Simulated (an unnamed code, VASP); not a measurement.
# Cs2CuCl4 (Pnma): VASP beside the unnamed code, part 2 of 2

One calculation is typed for both programs; each brings its own data sets. How far apart do they land? The structure shown is the start of the unnamed-code relaxation below; VASP solves that cell, so the two are compared at the walk's first step.

VASP 6.6.1 and the unnamed code.

So far: The structure; the unnamed code: relaxation, LDA.

## (3) VASP: single point, LDA, start cell

Level of this step: LDA, spin-polarised from a ferromagnetic start; plane waves and PAW (Cs_sv, Cu, Cl) (VASP).

The same cell, functional (in two slightly different forms), mesh and smearing now go to VASP, with its own data sets.

Lines of VASP's logs that name or quote its potential files are left out.

Contents of INCAR:

```
SYSTEM = Cs2CuCl4
PREC = Accurate
ENCUT = 520
EDIFF = 1E-06
NELM = 200
ISMEAR = -1
SIGMA = 0.01
LREAL = .FALSE.
ALGO = Normal
GGA = PW92
NBANDS = 136
ISPIN = 2
MAGMOM = 0 0 0 0.01 0.01 0 0.01 0.01 0.46 0.46 0.46 0.46 0.09 0.09 0.09 0.09 0.09 0.09 0.09 0.08 0.09 0.08 0.09 0.08 0.09 0.09 0.09 0.08
LASPH = .TRUE.
LMAXMIX = 4
LORBIT = 11
LWAVE = .FALSE.
LCHARG = .FALSE.
ISIF = 2
GGA_COMPAT = .FALSE.
KPAR = 4
```

Contents of POSCAR:

```
Cs2CuCl4
1.0
    9.8399320000      0.0000000000      0.0000000000
    0.0000000000      7.6236580000      0.0000000000
    0.0000000000      0.0000000000     12.3360340000
Cs Cu Cl
8 4 16
Direct
    0.1343814165      0.2499999344      0.1038596359
    0.3656185835      0.7499999344      0.6038596359
    0.6343814165      0.2499999344      0.3961403641
    0.0127119781      0.2499999344      0.6730877201
    0.9872880219      0.7499999344      0.3269122799
    0.8656185835      0.7499999344      0.8961403641
    0.5127119781      0.2499999344      0.8269122799
    0.4872880219      0.7499999344      0.1730877201
    0.7291688601      0.2499999344      0.0827244802
    0.2291688601      0.2499999344      0.4172755198
    0.7708311399      0.7499999344      0.5827244802
    0.2708311399      0.7499999344      0.9172755198
    0.2867314530      0.5150250050      0.3573590183
    0.2867314530      0.9849748638      0.3573590183
    0.7867314530      0.5150250050      0.1426409817
    0.3484855383      0.2499999344      0.5732044026
    0.7132685470      0.0150250050      0.6426409817
    0.8484855383      0.2499999344      0.9267955974
    0.2132685470      0.4849748638      0.8573590183
    0.4949869572      0.7499999344      0.8787645203
    0.7867314530      0.9849748638      0.1426409817
    0.5050130428      0.2499999344      0.1212354797
    0.2132685470      0.0150250050      0.8573590183
    0.9949869572      0.7499999344      0.6212354797
    0.7132685470      0.4849748638      0.6426409817
    0.6515144617      0.7499999344      0.4267955974
    0.1515144617      0.7499999344      0.0732044026
    0.0050130428      0.2499999344      0.3787645203
```

Contents of KPOINTS:

```
Automatic mesh
0
Gamma
3 4 3
0 0 0
```

Potentials, in the order of the species: Cs_sv, Cu and Cl (LDA family, release 64).

Launch:

```bash
$ mpirun -np 4 vasp_std
```

Numbers of over 12 decimals in the logs are rounded to 6 here.

Output:

```text
[banner, memory and clock lines left out]
running    4 mpi-ranks, on    1 nodes
 distrk:  each k-point on    1 cores,    4 groups
 distr:  one band on    1 cores,    1 groups

 POSCAR found type information on POSCAR CsCuCl
 POSCAR found :  3 types and      28 ions
|                                                                             |
|               ----> ADVICE to this user running VASP <----                  |
|                                                                             |
|     You have a (more or less) 'large supercell' and for larger cells it     |
|     might be more efficient to use real-space projection operators.         |
|     Therefore, try LREAL= Auto in the INCAR file.                           |
|     Mind: For very accurate calculation, you might also keep the            |
|     reciprocal projection scheme (i.e. LREAL=.FALSE.).                      |
|                                                                             |

|                                                                             |
|               ----> ADVICE to this user running VASP <----                  |
|                                                                             |
|     You enforced a specific xc type in the INCAR file but a different       |
|     [... a line on the potential file left out ...]
|     I HOPE YOU KNOW WHAT YOU ARE DOING!                                     |
|                                                                             |

 LDA part: xc-table for (Slater(with rela. corr.)+PW92), standard interpolation
 POSCAR, INCAR and KPOINTS ok, starting setup
 FFT: planning ... GRIDC
 FFT: planning ... GRID_SOFT
 FFT: planning ... GRID
 WAVECAR not read
 entering main loop
       N       E                     dE             d eps       ncg     rms          rms(c)
DAV:   1     0.245566453838E+04    0.24557E+04   -0.88130E+04  6528   0.152E+03
DAV:   2     0.403925461508E+03   -0.20517E+04   -0.19205E+04  7128   0.361E+02
DAV:   3    -0.700077661772E+02   -0.47393E+03   -0.46191E+03  9032   0.193E+02
DAV:   4    -0.112122759599E+03   -0.42115E+02   -0.41937E+02 10360   0.710E+01
DAV:   5    -0.112691843994E+03   -0.56908E+00   -0.56810E+00 10368   0.116E+01    0.261E+01
DAV:   6    -0.107389073301E+03    0.53028E+01   -0.15330E+02 10248   0.107E+02    0.265E+01
DAV:   7    -0.100864933535E+03    0.65241E+01   -0.32500E+01  9936   0.795E+01    0.968E+00
DAV:   8    -0.101382028273E+03   -0.51709E+00   -0.11689E+01 10120   0.262E+01    0.559E+00
DAV:   9    -0.101212345941E+03    0.16968E+00   -0.11850E+00 10336   0.115E+01    0.211E+00
DAV:  10    -0.101229837780E+03   -0.17492E-01   -0.17538E-01 10328   0.423E+00    0.888E-01
DAV:  11    -0.101231882603E+03   -0.20448E-02   -0.16983E-02  9880   0.718E-01    0.725E-01
DAV:  12    -0.101230527921E+03    0.13547E-02   -0.73423E-03  9344   0.104E+00    0.326E-01
DAV:  13    -0.101230370445E+03    0.15748E-03   -0.26342E-03  9784   0.458E-01    0.104E-01
DAV:  14    -0.101230401427E+03   -0.30982E-04   -0.59563E-04  9712   0.882E-02    0.512E-02
DAV:  15    -0.101230395803E+03    0.56237E-05   -0.80895E-05 10000   0.140E-01    0.219E-02
DAV:  16    -0.101230400512E+03   -0.47082E-05   -0.46208E-05  9152   0.264E-02    0.143E-02
DAV:  17    -0.101230399904E+03    0.60743E-06   -0.37869E-06  6408   0.174E-02
   1 F= -.10123040E+03 E0= -.10123040E+03  d E =-.733662E-05  mag=     3.9999
```

From OUTCAR (step 3):

```text
ion  position               nearest neighbor table
   1  0.134  0.250  0.104-
   2  0.366  0.750  0.604-
   3  0.634  0.250  0.396-
   4  0.013  0.250  0.673-
   5  0.987  0.750  0.327-
   6  0.866  0.750  0.896-
   7  0.513  0.250  0.827-
   8  0.487  0.750  0.173-
   9  0.729  0.250  0.083-  15 2.22  21 2.22  18 2.25  22 2.26
  10  0.229  0.250  0.417-  13 2.22  14 2.22  16 2.25  28 2.26
  11  0.771  0.750  0.583-  17 2.22  25 2.22  26 2.25  24 2.26
  12  0.271  0.750  0.917-  23 2.22  19 2.22  27 2.25  20 2.26
  13  0.287  0.515  0.357-  10 2.22
  14  0.287  0.985  0.357-  10 2.22
  15  0.787  0.515  0.143-   9 2.22
  16  0.348  0.250  0.573-  10 2.25
  17  0.713  0.015  0.643-  11 2.22
  18  0.848  0.250  0.927-   9 2.25
  19  0.213  0.485  0.857-  12 2.22
  20  0.495  0.750  0.879-  12 2.26
  21  0.787  0.985  0.143-   9 2.22
  22  0.505  0.250  0.121-   9 2.26
  23  0.213  0.015  0.857-  12 2.22
  24  0.995  0.750  0.621-  11 2.26
  25  0.713  0.485  0.643-  11 2.22
  26  0.652  0.750  0.427-  11 2.25
  27  0.152  0.750  0.073-  12 2.25
  28  0.005  0.250  0.379-  10 2.26

  LATTYP: Found a simple orthorhombic cell.
 ALAT       =     7.6236580000
 B/A-ratio  =     1.2907100502
 C/A-ratio  =     1.6181253146

 Subroutine GETGRP returns: Found  8 space group operations
 (whereof  2 operations were pure point group operations)

The static configuration has the point symmetry S_2 .
 The point group associated with its full space group is D_2h.

 Found     12 irreducible k-points:

   k-points           NKPTS =     12   k-points in BZ     NKDIM =     12   number of bands    NBANDS=    136

   dimension x,y,z NGX =    80 NGY =   60 NGZ =   96
   dimension x,y,z NGXF=   160 NGYF=  120 NGZF=  192

   ENCUT  =  520.0 eV  38.22 Ry    6.18 a.u.  18.30 14.17 22.94*2*pi/ulx,y,z

   NELECT =     228.0000    total number of electrons

 k-points in reciprocal lattice and weights: Automatic mesh
   0.00000000  0.00000000  0.00000000       0.028
   0.33333333  0.00000000  0.00000000       0.056
   0.00000000  0.25000000  0.00000000       0.056
   0.33333333  0.25000000  0.00000000       0.111
   0.00000000  0.50000000  0.00000000       0.028
   0.33333333  0.50000000  0.00000000       0.056
   0.00000000  0.00000000  0.33333333       0.056
   0.33333333  0.00000000  0.33333333       0.111
   0.00000000  0.25000000  0.33333333       0.111
   0.33333333  0.25000000  0.33333333       0.222
   0.00000000  0.50000000  0.33333333       0.056
   0.33333333  0.50000000  0.33333333       0.111

 average (electrostatic) potential at core
       1 -48.5249       2 -48.5249       3 -48.5249       4 -48.3394       5 -48.3394
       6 -48.5249       7 -48.3394       8 -48.3394       9 -71.3163      10 -71.3163
      11 -71.3163      12 -71.3163      13 -98.1263      14 -98.1263      15 -98.1263
      16 -98.1833      17 -98.1263      18 -98.1833      19 -98.1263      20 -98.1411
      21 -98.1263      22 -98.1411      23 -98.1263      24 -98.1411      25 -98.1263
      26 -98.1833      27 -98.1833      28 -98.1411

 E-fermi :  -0.1010

 spin component 1
 k-point     1 :       0.0000    0.0000    0.0000
  band No.  band energies     occupation
    ...
    112      -0.4628      1.00000
    113      -0.4340      1.00000
    114      -0.4139      1.00000
    115      -0.3872      1.00000
    116      -0.3801      1.00000
    117       3.6859      0.00000
    118       4.9849      0.00000
    119       5.0372      0.00000
    120       5.0406      0.00000
    121       5.1645      0.00000
    ...

 k-point     2 :       0.3333    0.0000    0.0000
  band No.  band energies     occupation
    ...
    112      -0.4536      1.00000
    113      -0.4430      1.00000
    114      -0.4174      1.00000
    115      -0.4094      1.00000
    116      -0.3984      1.00000
    117       4.0904      0.00000
    118       4.8992      0.00000
    119       5.0724      0.00000
    120       5.1208      0.00000
    121       5.2484      0.00000
    ...

 k-point     3 :       0.0000    0.2500    0.0000
  band No.  band energies     occupation
    ...
    112      -0.5995      1.00000
    113      -0.4641      1.00000
    114      -0.3930      1.00000
    115      -0.3609      1.00000
    116      -0.3245      1.00000
    117       4.0610      0.00000
    118       5.1442      0.00000
    119       5.2007      0.00000
    120       5.2246      0.00000
    121       5.3979      0.00000
    ...

 k-point     4 :       0.3333    0.2500    0.0000
  band No.  band energies     occupation
    ...
    112      -0.6037      1.00000
    113      -0.4546      1.00000
    114      -0.4202      1.00000
    115      -0.3568      1.00000
    116      -0.3310      1.00000
    117       4.4025      0.00000
    118       5.1186      0.00000
    119       5.1856      0.00000
    120       5.3431      0.00000
    121       5.3886      0.00000
    ...

 k-point     5 :       0.0000    0.5000    0.0000
  band No.  band energies     occupation
    ...
    112      -0.6610      1.00000
    113      -0.3667      1.00000
    114      -0.3667      1.00000
    115      -0.3569      1.00000
    116      -0.3569      1.00000
    117       4.8192      0.00000
    118       4.8192      0.00000
    119       5.4847      0.00000
    120       5.4847      0.00000
    121       5.6559      0.00000
    ...

 k-point     6 :       0.3333    0.5000    0.0000
  band No.  band energies     occupation
    ...
    112      -0.6743      1.00000
    113      -0.3715      1.00000
    114      -0.3714      1.00000
    115      -0.3605      1.00000
    116      -0.3605      1.00000
    117       4.9784      0.00000
    118       4.9784      0.00000
    119       5.3893      0.00000
    120       5.3893      0.00000
    121       5.6232      0.00000
    ...

  Total      -13.6420210    -12.9013168    -12.9670468      0.0000000      0.0000000      0.0000000
  in kB      -23.6188221    -22.3364197    -22.4502200      0.0000000      0.0000000      0.0000000
  external PRESSURE =     -22.8018206 kB  Pullay stress =       0.0000000 kB

  energy-cutoff  :      520.00
  volume of cell :      925.40
      direct lattice vectors                 reciprocal lattice vectors
     9.839932000  0.000000000  0.000000000     0.101626719  0.000000000  0.000000000
     0.000000000  7.623658000  0.000000000     0.000000000  0.131170627  0.000000000
     0.000000000  0.000000000 12.336034000     0.000000000  0.000000000  0.081063330

 POSITION                                       TOTAL-FORCE (eV/Angst)
 -----------------------------------------------------------------------------------
      1.32230      1.90591      1.28122        -0.029742      0.000000     -0.047224
      3.59766      5.71774      7.44923         0.029742      0.000000     -0.047224
      6.24227      1.90591      4.88680        -0.029742      0.000000      0.047224
      0.12509      1.90591      8.30323        -0.022123      0.000000      0.019625
      9.71485      5.71774      4.03280         0.022123      0.000000     -0.019625
      8.51763      5.71774     11.05482         0.029742      0.000000      0.047224
      5.04505      1.90591     10.20082        -0.022123      0.000000     -0.019625
      4.79488      5.71774      2.13522         0.022123      0.000000      0.019625
      7.17497      1.90591      1.02049         0.020523      0.000000      0.007302
      2.25501      1.90591      5.14752         0.020523      0.000000     -0.007302
      7.58493      5.71774      7.18851        -0.020523      0.000000      0.007302
      2.66496      5.71774     11.31554        -0.020523      0.000000     -0.007302
      2.82142      3.92637      4.40839        -0.094131     -0.166006      0.118029
      2.82142      7.50911      4.40839        -0.094131      0.166006      0.118029
      7.74138      3.92637      1.75962        -0.094131     -0.166006     -0.118029
      3.42907      1.90591      7.07107        -0.137067      0.000000     -0.254248
      7.01851      0.11455      7.92764         0.094131     -0.166006     -0.118029
      8.34904      1.90591     11.43298        -0.137067      0.000000      0.254248
      2.09855      3.69728     10.57641         0.094131      0.166006      0.118029
      4.87064      5.71774     10.84047        -0.328933      0.000000      0.022855
      7.74138      7.50911      1.75962        -0.094131      0.166006     -0.118029
      4.96929      1.90591      1.49556         0.328933      0.000000     -0.022855
      2.09855      0.11455     10.57641         0.094131     -0.166006      0.118029
      9.79060      5.71774      7.66358        -0.328933      0.000000     -0.022855
      7.01851      3.69728      7.92764         0.094131      0.166006     -0.118029
      6.41086      5.71774      5.26497         0.137067      0.000000      0.254248
      1.49089      5.71774      0.90305         0.137067      0.000000     -0.254248
      0.04933      1.90591      4.67245         0.328933      0.000000      0.022855
 -----------------------------------------------------------------------------------
    total drift:                                0.000137      0.000657      0.001340

  FREE ENERGIE OF THE ION-ELECTRON SYSTEM (eV)
  ---------------------------------------------------
  free  energy   TOTEN  =      -101.2303999041 eV

  energy  without entropy=     -101.2303925675  energy(sigma->0) =     -101.23039624

 total charge
# of ion       s       p       d       tot
------------------------------------------
    1        1.827   4.685   0.021   6.533
    2        1.827   4.685   0.021   6.533
    3        1.827   4.685   0.021   6.533
    4        1.829   4.685   0.028   6.542
    5        1.829   4.685   0.028   6.542
    6        1.827   4.685   0.021   6.533
    7        1.829   4.685   0.028   6.542
    8        1.829   4.685   0.028   6.542
    9        0.380   0.384   9.135   9.899
   10        0.380   0.384   9.135   9.899
   11        0.380   0.384   9.135   9.899
   12        0.380   0.384   9.135   9.899
   13        1.592   3.494   0.000   5.086
   14        1.592   3.494   0.000   5.086
   15        1.592   3.494   0.000   5.086
   16        1.592   3.493   0.000   5.084
   17        1.592   3.494   0.000   5.086
   18        1.592   3.493   0.000   5.084
   19        1.592   3.494   0.000   5.086
   20        1.591   3.490   0.000   5.081
   21        1.592   3.494   0.000   5.086
   22        1.591   3.490   0.000   5.081
   23        1.592   3.494   0.000   5.086
   24        1.591   3.490   0.000   5.081
   25        1.592   3.494   0.000   5.086
   26        1.592   3.493   0.000   5.084
   27        1.592   3.493   0.000   5.084
   28        1.591   3.490   0.000   5.081
--------------------------------------------------
tot         41.610  94.900  36.736 173.246

 magnetization (x)
# of ion       s       p       d       tot
------------------------------------------
    1        0.000   0.001   0.000   0.001
    2        0.000   0.001   0.000   0.001
    3        0.000   0.001   0.000   0.001
    4        0.000   0.004   0.001   0.005
    5        0.000   0.004   0.001   0.005
    6        0.000   0.001   0.000   0.001
    7        0.000   0.004   0.001   0.005
    8        0.000   0.004   0.001   0.005
    9       -0.002   0.012   0.458   0.468
   10       -0.002   0.012   0.458   0.468
   11       -0.002   0.012   0.458   0.468
   12       -0.002   0.012   0.458   0.468
   13        0.002   0.096   0.000   0.098
   14        0.002   0.096   0.000   0.098
   15        0.002   0.096   0.000   0.098
   16        0.003   0.094   0.000   0.097
   17        0.002   0.096   0.000   0.098
   18        0.003   0.094   0.000   0.097
   19        0.002   0.096   0.000   0.098
   20        0.002   0.088   0.000   0.091
   21        0.002   0.096   0.000   0.098
   22        0.002   0.088   0.000   0.091
   23        0.002   0.096   0.000   0.098
   24        0.002   0.088   0.000   0.091
   25        0.002   0.096   0.000   0.098
   26        0.003   0.094   0.000   0.097
   27        0.003   0.094   0.000   0.097
   28        0.002   0.088   0.000   0.091
--------------------------------------------------
tot          0.033   1.564   1.836   3.433

[... 6 further parts left out ...]
```

The magnetic state follows from one typed start and may not be the lowest.

## (4) Differences

Known differences besides the potentials themselves: VASP starts from the moments at which the unnamed code ended; the data sets hold 260 valence electrons in the unnamed code (on its default PAW (the set named soft_2) files) and 228 in VASP; the cutoff is 420 eV in the unnamed code and 520 eV in VASP; VASP's log shows a relativistic correction to its local exchange, the unnamed code's none. Total energies have different zeros and are not compared.

Forces on 7 of the 28 atoms, those with the largest forces and the largest differences (eV/Å; atoms numbered as in POSCAR):

```csv
atom,"unnamed code x, y, z","VASP x, y, z"
Cl16,"-0.141, 0.000, -0.260","-0.137, 0.000, -0.254"
Cl18,"-0.141, 0.000, 0.260","-0.137, 0.000, 0.254"
Cl20,"-0.338, 0.000, 0.024","-0.329, 0.000, 0.023"
Cl22,"0.338, 0.000, -0.024","0.329, 0.000, -0.023"
Cl24,"-0.338, 0.000, -0.024","-0.329, 0.000, -0.023"
Cl27,"0.141, 0.000, -0.260","0.137, 0.000, -0.254"
Cl28,"0.338, 0.000, 0.024","0.329, 0.000, 0.023"
```

The forces differ by 3.1 meV/Å r.m.s., which is 2.6 % of the r.m.s. force of 0.119 eV/Å (both taken over all components). Moments aren't recorded for both runs of this pair, so they may hold unlike magnetic states.

## (5) Summary of results

```json
{"r.m.s. force difference (single point, LDA, start cell)": "3.1 meV/Å"}
```

What this shows: The r.m.s. force difference is 3.1 meV/Å (single point, LDA, start cell), within the 12 meV/Å picked in this series as the mark of a large difference. The data sets hold unlike numbers of valence electrons (260 in the unnamed code and 228 in VASP), so part of the differences may come from the potentials. How closely two codes agree says nothing of how well the functional describes the real material.

[Lines on the potential files, build, host, timing and source positions are cut from VASP's logs without a mark.]

[Logs are printed without paths, hosts, clocks, repeated set-up lines and the standing remarks that a program may print on its own settings, such as how far it seeks lower states.]

[Hosts, paths, dates, database ids (printed as entryN), source tags and the programs' standing remarks are cut or masked in the printed files.]

[VASP runs that did not converge can be left out without a line of their own.]
